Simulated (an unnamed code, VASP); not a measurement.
# Cross-check of FeO (Wuestite) between VASP and the unnamed code

Aim: how closely do two programs agree when they are given the same cell, functional and k mesh?

Program: the unnamed code. Level of theory: plane waves, with VASP 6.6.1 beside it; band structure at r2SCAN, band structure at LDA and band structure at LDA, DFT+U. Results are calculated unless marked as measured.

In doubt: warnings of the run leave room for a lower electronic state, so energies may not be the lowest and differences between runs may mislead; on Fe and Co compounds r2SCAN can change the orbital order between nearby geometries, unless the shell is half filled, which bears on forces and vibrations.

### Step 1. Starting point

It takes space group Fm-3m (No. 225, cubic). The conventional cell has a = 4.300 Å, b = 4.300 Å, c = 4.300 Å, α = 90.00°, β = 90.00°, γ = 90.00°. Nearest to Fe lie 6 O at 2.15 Å. O has 6 Fe at 2.15 Å nearest. Farther neighbours and most contacts between anions are not listed.

### Step 2. VASP: band structure, r2SCAN

The same path points are solved in both programs, so levels can be compared one by one.

Lines of VASP's logs that name or quote its potential files are left out.

The input, INCAR:

```
SYSTEM = FeO
PREC = Accurate
ENCUT = 460
EDIFF = 1E-06
NELM = 100
ISMEAR = 0
SIGMA = 0.03
LREAL = .FALSE.
ALGO = Normal
METAGGA = R2SCAN
LASPH = .TRUE.
NBANDS = 30
ISPIN = 2
MAGMOM = 3 -3 0 0
LMAXMIX = 4
LORBIT = 11
LWAVE = .FALSE.
LCHARG = .FALSE.
KPAR = 8
```

The input, POSCAR:

```
FeO
1.0
    0.0000000000      2.1500000000      2.1500000000
    2.1500000000      0.0000000000      2.1500000000
    4.3000000000      4.3000000000      0.0000000000
Fe O
2 2
Direct
    0.0000000000      0.0000000000      0.0000000000
    0.0000000000      0.0000000000      0.5000000000
    0.5000000000      0.5000000000      0.2500000000
    0.5000000000      0.5000000000      0.7500000000
```

The input, KPOINTS:

```
Automatic mesh
0
Gamma
8 8 8
0 0 0
```

The input, KPOINTS_OPT:

```
Line mode
10
Line-mode
Reciprocal
  0.00000000   0.00000000   0.00000000 GAMMA
  0.00000000   0.50000000   0.50000000 L

  0.00000000   0.50000000   0.50000000 L
 -0.37500000   0.31250000   0.12500000 B1

 -0.31250000   0.31250000   0.50000000 B
  0.00000000   0.00000000   0.50000000 Z

  0.00000000   0.00000000   0.50000000 Z
  0.00000000   0.00000000   0.00000000 GAMMA

  0.00000000   0.00000000   0.00000000 GAMMA
 -0.34375000   0.34375000   0.00000000 X

 -0.34375000   0.31250000   0.31250000 Q
 -0.50000000   0.00000000   0.00000000 F

 -0.50000000   0.00000000   0.00000000 F
 -0.46875000   0.00000000   0.18750000 P1

 -0.46875000   0.00000000   0.18750000 P1
  0.00000000   0.00000000   0.50000000 Z

  0.00000000   0.50000000   0.50000000 L
  0.00000000   0.46875000   0.81250000 P
```

PAW data sets: Fe and O (PBE family, release 64).

The run is started by

```bash
mpirun -np 8 vasp_std
```

Numbers of over 12 decimals in the logs are rounded to 6 here.

Log:

```text
[banner, memory and clock lines left out]
running    8 mpi-ranks, on    1 nodes
 distrk:  each k-point on    1 cores,    8 groups
 distr:  one band on    1 cores,    1 groups

 POSCAR found type information on POSCAR FeO
 POSCAR found :  2 types and       4 ions
|                                                                             |
|           W    W    AA    RRRRR   N    N  II  N    N   GGGG   !!!           |
|           W    W   A  A   R    R  NN   N  II  NN   N  G    G  !!!           |
|           W    W  A    A  R    R  N N  N  II  N N  N  G       !!!           |
|           W WW W  AAAAAA  RRRRR   N  N N  II  N  N N  G  GGG   !            |
|           WW  WW  A    A  R   R   N   NN  II  N   NN  G    G                |
|           W    W  A    A  R    R  N    N  II  N    N   GGGG   !!!           |
|                                                                             |
|     For optimal performance we recommend to set                             |
|       NCORE = 2 up to number-of-cores-per-socket                            |
|     NCORE specifies how many cores store one orbital (NPAR=cpu/NCORE).      |
|     This setting can greatly improve the performance of VASP for DFT.       |
|     The default, NCORE=1 might be grossly inefficient on modern             |
|     multi-core architectures or massively parallel machines. Do your        |
|     Unfortunately you need to use the default for GW and RPA                |
|     calculations (for HF NCORE is supported but not extensively tested      |
|     yet).                                                                   |
|                                                                             |

|                                                                             |
|               ----> ADVICE to this user running VASP <----                  |
|                                                                             |
|     You enforced a specific xc type in the INCAR file but a different       |
|     [... a line on the potential file left out ...]
|     I HOPE YOU KNOW WHAT YOU ARE DOING!                                     |
|                                                                             |

 LDA part: xc-table for (None), standard interpolation
 POSCAR, INCAR and KPOINTS ok, starting setup
 FFT: planning ... GRIDC
 FFT: planning ... GRID_SOFT
 FFT: planning ... GRID
 WAVECAR not read
 entering main loop
       N       E                     dE             d eps       ncg     rms          rms(c)
DAV:   1     0.204419236619E+03    0.20442E+03   -0.12099E+04  8160   0.106E+03
DAV:   2    -0.341789666967E+02   -0.23860E+03   -0.21279E+03  7992   0.277E+02
DAV:   3    -0.561445229824E+02   -0.21966E+02   -0.20728E+02  8970   0.948E+01
DAV:   4    -0.565374187276E+02   -0.39290E+00   -0.39186E+00  8804   0.133E+01
DAV:   5    -0.565426487556E+02   -0.52300E-02   -0.52299E-02  8986   0.153E+00    0.250E+01
DAV:   6    -0.472733123203E+02    0.92693E+01   -0.44381E+01 10276   0.833E+01    0.335E+01
DAV:   7    -0.454154429263E+02    0.18579E+01   -0.95687E+00  9138   0.498E+01    0.151E+01
DAV:   8    -0.454667033445E+02   -0.51260E-01   -0.74897E-01  9120   0.565E+00    0.913E+00
DAV:   9    -0.454656562901E+02    0.10471E-02   -0.42039E-01 10868   0.466E+00    0.129E+00
DAV:  10    -0.454907258965E+02   -0.25070E-01   -0.82180E-02 10318   0.315E+00    0.725E-01
DAV:  11    -0.454908981781E+02   -0.17228E-03   -0.19056E-02 11624   0.157E+00    0.256E-01
DAV:  12    -0.454918060479E+02   -0.90787E-03   -0.18384E-03  9846   0.337E-01    0.127E-01
DAV:  13    -0.454920058716E+02   -0.19982E-03   -0.16377E-04 11408   0.149E-01    0.877E-02
DAV:  14    -0.454921397380E+02   -0.13387E-03   -0.46899E-04 10832   0.988E-02    0.252E-02
DAV:  15    -0.454921486486E+02   -0.89106E-05   -0.13715E-05 10826   0.253E-02    0.102E-02
DAV:  16    -0.454921502938E+02   -0.16452E-05   -0.51470E-06  9172   0.215E-02    0.563E-03
DAV:  17    -0.454921503252E+02   -0.31408E-07   -0.65008E-07  4592   0.166E-02
   1 F= -.45492150E+02 E0= -.45490641E+02  d E =-.301767E-02  mag=     0.0000
 Start KPOINTS_OPT (optional k-point list driver)
k-point batch [1-65\90]
       N       E                     dE             ncg
DAV:   1     0.150544738209E+05   -0.33506E+05     8128
DAV:   2     0.394858305665E+03   -0.14660E+05     8094
DAV:   3    -0.927383340041E+03   -0.13222E+04     8812
DAV:   4    -0.949582990053E+03   -0.22200E+02     8838
DAV:   5    -0.949833400427E+03   -0.25041E+00     8816
DAV:   6    -0.949838935010E+03   -0.55346E-02     8926
DAV:   7    -0.949839095427E+03   -0.16042E-03     8830
DAV:   8    -0.949839100009E+03   -0.45810E-05     6748
DAV:   9    -0.949839100629E+03   -0.62019E-06     5522
k-point batch [66-90\90]
       N       E                     dE             ncg
DAV:   1     0.320023136136E+05   -0.16785E+05     3208
DAV:   2     0.264983911179E+05   -0.55039E+04     3144
DAV:   3     0.260170454986E+05   -0.48135E+03     3396
DAV:   4     0.260092108308E+05   -0.78347E+01     3432
DAV:   5     0.260091202719E+05   -0.90559E-01     3366
DAV:   6     0.260091182231E+05   -0.20487E-02     3468
DAV:   7     0.260091181628E+05   -0.60358E-04     3312
DAV:   8     0.260091181610E+05   -0.17257E-05     2586
DAV:   9     0.260091181608E+05   -0.24539E-06     2178
```

From OUTCAR (step 2):

```text
ion  position               nearest neighbor table
   1  0.000  0.000  0.000-   4 2.15   3 2.15   4 2.15   3 2.15   4 2.15   3 2.15   2 3.04   2 3.04
                             2 3.04   2 3.04   2 3.04   2 3.04
   2  0.000  0.000  0.500-   3 2.15   3 2.15   4 2.15   3 2.15   4 2.15   4 2.15   1 3.04   1 3.04
                             1 3.04   1 3.04   1 3.04   1 3.04
   3  0.500  0.500  0.250-   1 2.15   1 2.15   2 2.15   1 2.15   2 2.15   2 2.15
   4  0.500  0.500  0.750-   2 2.15   1 2.15   2 2.15   1 2.15   2 2.15   1 2.15

  LATTYP: Found a trigonal (rhomboedric) cell.
 ALAT       =     5.2664029470
 COS(alpha) =     0.8333333333

 Subroutine GETGRP returns: Found 12 space group operations
 (whereof 12 operations were pure point group operations)

The static configuration has the point symmetry D_3d.

 Found     65 irreducible k-points:

   k-points           NKPTS =     65   k-points in BZ     NKDIM =     65   number of bands    NBANDS=     30

   dimension x,y,z NGX =    24 NGY =   24 NGZ =   48
   dimension x,y,z NGXF=    48 NGYF=   48 NGZF=   96

   ENCUT  =  460.0 eV  33.81 Ry    5.81 a.u.   5.32  5.32 10.63*2*pi/ulx,y,z

   NELECT =      28.0000    total number of electrons

 k-points in reciprocal lattice and weights: Automatic mesh
   0.00000000  0.00000000  0.00000000       0.002
   0.12500000  0.00000000  0.00000000       0.012
   0.25000000  0.00000000  0.00000000       0.012
   0.37500000  0.00000000  0.00000000       0.012
   0.50000000  0.00000000  0.00000000       0.006
   0.12500000  0.12500000  0.00000000       0.012
   0.25000000  0.12500000  0.00000000       0.023
   0.37500000  0.12500000  0.00000000       0.023
   0.50000000  0.12500000  0.00000000       0.023
[...]
0.00000000  0.00000000  0.50000000       0.002
   0.50000000  0.00000000  0.50000000       0.006

 average (electrostatic) potential at core
       1 -48.9434       2 -48.9434       3 -73.9112       4 -73.9112

 E-fermi :   6.5428

 spin component 1
 k-point     1 :       0.0000    0.0000    0.0000
  band No.  band energies     occupation
    ...
     11       2.4937      1.00000
     12       3.7567      1.00000
     13       3.7567      1.00000
     14       6.3315      1.00000
     15       6.3316      1.00000
     16       7.1635      0.00000
     17       7.2714      0.00000
     18       8.9216      0.00000
     19       8.9217      0.00000
     20      11.0812      0.00000
    ...

 k-point     2 :       0.1250    0.0000    0.0000
  band No.  band energies     occupation
    ...
     11       2.8111      1.00000
     12       4.0911      1.00000
     13       4.0961      1.00000
     14       6.2372      1.00000
     15       6.4647      0.99988
     16       7.2787      0.00000
     17       8.1527      0.00000
     18       8.7132      0.00000
     19       8.7855      0.00000
     20      12.0541      0.00000
    ...

 k-point     3 :       0.2500    0.0000    0.0000
  band No.  band energies     occupation
    ...
     10       2.9241      1.00000
     11       2.9754      1.00000
     12       4.3578      1.00000
     13       4.3828      1.00000
     14       6.0684      1.00000
     15       6.7784      0.00000
     16       7.4225      0.00000
     17       8.6813      0.00000
     18       8.7077      0.00000
     19       9.8605      0.00000
    ...

 k-point     4 :       0.3750    0.0000    0.0000
  band No.  band energies     occupation
    ...
     10       2.9907      1.00000
     11       3.0171      1.00000
     12       4.2160      1.00000
     13       4.3580      1.00000
     14       6.0397      1.00000
     15       7.0578      0.00000
     16       7.6579      0.00000
     17       8.8871      0.00000
     18       9.0118      0.00000
     19      10.9313      0.00000
    ...

 k-point     5 :       0.5000    0.0000    0.0000
  band No.  band energies     occupation
    ...
     10       2.9594      1.00000
     11       3.0069      1.00000
     12       4.0956      1.00000
     13       4.2923      1.00000
     14       6.0868      1.00000
     15       7.1682      0.00000
     16       7.7947      0.00000
     17       9.0478      0.00000
     18       9.1901      0.00000
     19      11.0941      0.00000
    ...

 k-point     6 :       0.1250    0.1250    0.0000
  band No.  band energies     occupation
    ...
     11       2.9499      1.00000
     12       3.7941      1.00000
     13       3.9902      1.00000
     14       6.3004      1.00000
     15       6.4331      1.00000
     16       7.2492      0.00000
     17       8.0339      0.00000
     18       8.9301      0.00000
     19       9.0343      0.00000
     20      11.9420      0.00000
    ...

  Total       -1.0536398     -1.0536398     -1.0536398      0.6976156     -0.6976156     -0.6976156
  in kB      -42.4646350    -42.4646350    -42.4646350     28.1158619    -28.1158619    -28.1158619
  external PRESSURE =     -42.4646350 kB  Pullay stress =       0.0000000 kB

  energy-cutoff  :      460.00
  volume of cell :       39.75
      direct lattice vectors                 reciprocal lattice vectors
     0.000000000  2.150000000  2.150000000    -0.232558140  0.232558140  0.232558140
     2.150000000  0.000000000  2.150000000     0.232558140 -0.232558140  0.232558140
     4.300000000  4.300000000  0.000000000     0.116279070  0.116279070 -0.116279070

 POSITION                                       TOTAL-FORCE (eV/Angst)
 -----------------------------------------------------------------------------------
      0.00000      0.00000      0.00000         0.000000     -0.000000      0.000000
      2.15000      2.15000      0.00000        -0.000000      0.000000      0.000000
      2.15000      2.15000      2.15000         0.000000     -0.000000      0.000000
      4.30000      4.30000      2.15000         0.000000     -0.000000     -0.000000
 -----------------------------------------------------------------------------------
    total drift:                               -0.000000     -0.000000     -0.000000

  FREE ENERGIE OF THE ION-ELECTRON SYSTEM (eV)
  ---------------------------------------------------
  free  energy   TOTEN  =       -45.4921503252 eV

  energy  without entropy=      -45.4891326554  energy(sigma->0) =      -45.49064149

 total charge
# of ion       s       p       d       tot
------------------------------------------
    1        0.279   0.361   6.100   6.740
    2        0.279   0.361   6.100   6.740
    3        1.569   3.476   0.000   5.045
    4        1.569   3.476   0.000   5.045
--------------------------------------------------
tot          3.695   7.674  12.200  23.570

 magnetization (x)
# of ion       s       p       d       tot
------------------------------------------
    1        0.009   0.004   3.552   3.565
    2       -0.009  -0.004  -3.552  -3.565
    3        0.000   0.000   0.000   0.000
    4        0.000   0.000   0.000   0.000
--------------------------------------------------
tot          0.000   0.000   0.000   0.000

[... 1 further part left out ...]
```

The magnetic state follows from one typed start and may not be the lowest. The PAW data sets were made with PBE, which is usual practice but a small mismatch for other functionals. Oxides and halides of Fe are often magnetic insulators, and a metal at this level, without U or exact exchange, may be an artefact.

(Part 1 of 3 ends here.)

[Lines on the potential files, build, host, timing and source positions are cut from VASP's logs without a mark.]

[Logs are printed without paths, hosts, clocks, repeated set-up lines and the standing remarks that a program may print on its own settings, such as how far it seeks lower states.]

[Hosts, paths, dates, database ids (printed as entryN), source tags and the programs' standing remarks are cut or masked in the printed files.]
